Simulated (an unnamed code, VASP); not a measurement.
## Si: VASP beside the unnamed code

The input INCAR:

```
  ALGO = Normal
  EDIFF = 1E-6
  ENCUT = 520
  GGA = PE
  ISIF = 2
  ISMEAR = 0
  LASPH = T
  LCHARG = F
  LREAL = F
  LWAVE = F
  NBANDS = 16
  NELM = 60
  PREC = Accurate
  SIGMA = 0.05
```

The input KPOINTS:

```
k-points
0
Gamma
  12 12 6
```

File POSCAR:

```
Si
1.0
    3.7865833161      0.0000000000      0.0000000000
   -1.8932916580      3.2792773453      0.0000000000
    0.0000000000      0.0000000000      6.5833537533
Si
4
Direct
    0.3333333333      0.6666666667      0.0676455848
    0.6666666667      0.3333333333      0.5676455848
    0.3333333333      0.6666666667      0.4323544152
    0.6666666667      0.3333333333      0.9323544152
```

Input for the unnamed code:

```yaml
crystal:
  lattice:
    - [3.7865833161, 0.0, 0.0]
    - [-1.893291658, 3.2792773453, 0.0]
    - [0.0, 0.0, 6.5833537533]
  atoms:
    - { symbol: Si, position: [0.3333333333, 0.6666666667, 0.0676455848] }
    - { symbol: Si, position: [0.6666666667, 0.3333333333, 0.5676455848] }
    - { symbol: Si, position: [0.3333333333, 0.6666666667, 0.4323544152] }
    - { symbol: Si, position: [0.6666666667, 0.3333333333, 0.9323544152] }
basis:
  ecutwfc: 420
kpoints:
  mp_grid: { grid: [12, 12, 6] }
hamiltonian:
  xc: pbe
  pseudopotentials: { kind: paw, paw: { folder: soft_1 } }
scf:
  occupations: { method: gaussian, width: 0.05 }
output:
  forces: true
  stress: true
  eigenvalues: true
```

Alike in both runs: task single point; functional PBE; k mesh 12 × 12 × 6; occupations gaussian, width 0.05 eV; no spin polarisation.

|  | VASP | unnamed code |
| --- | --- | --- |
| version | VASP 6.6.1 | unnamed code |
| potentials or method | VASP PAW PBE potentials, release 64 (Si) | scalar-relativistic, plane waves, PAW |
| plane-wave cutoff (eV) | 520 | 420 |
| valence electrons in the cell | 16 | 16 |

```csv
,VASP,unnamed code,unnamed code less VASP
gap on the k mesh at the Fermi level (eV),0.35,0.35,0.000
least direct gap on the mesh (eV),1.37,1.37,-0.003
pressure (GPa),-0.3,-0.2,+0.06
largest component of the traceless stress (GPa),4.90,4.86,-0.036
rms of the force components (eV/Å),0.181,0.179,-0.0014
```

Atom by atom the forces differ by 0.001 eV/Å (rms over components).

Run times:

|  | VASP | unnamed code |
| --- | --- | --- |
| wall time | not given | 4 s |
| run on | 1 core | 2 threads |
| processor | Intel Xeon 6975P-C (Granite Rapids) | Arm Neoverse N1 |
| launch command | `mpirun -np 1 vasp_std > vasp.out` | `dft run input.yaml --threads 2 --pin off --max-ram 4096MiB --backend cpu --events-out ev --progress --plain --runs-dir out` |

Each time is that of a single run on a shared host, so it is rough. A time includes anything else that the run computed. The unnamed code was a development build.
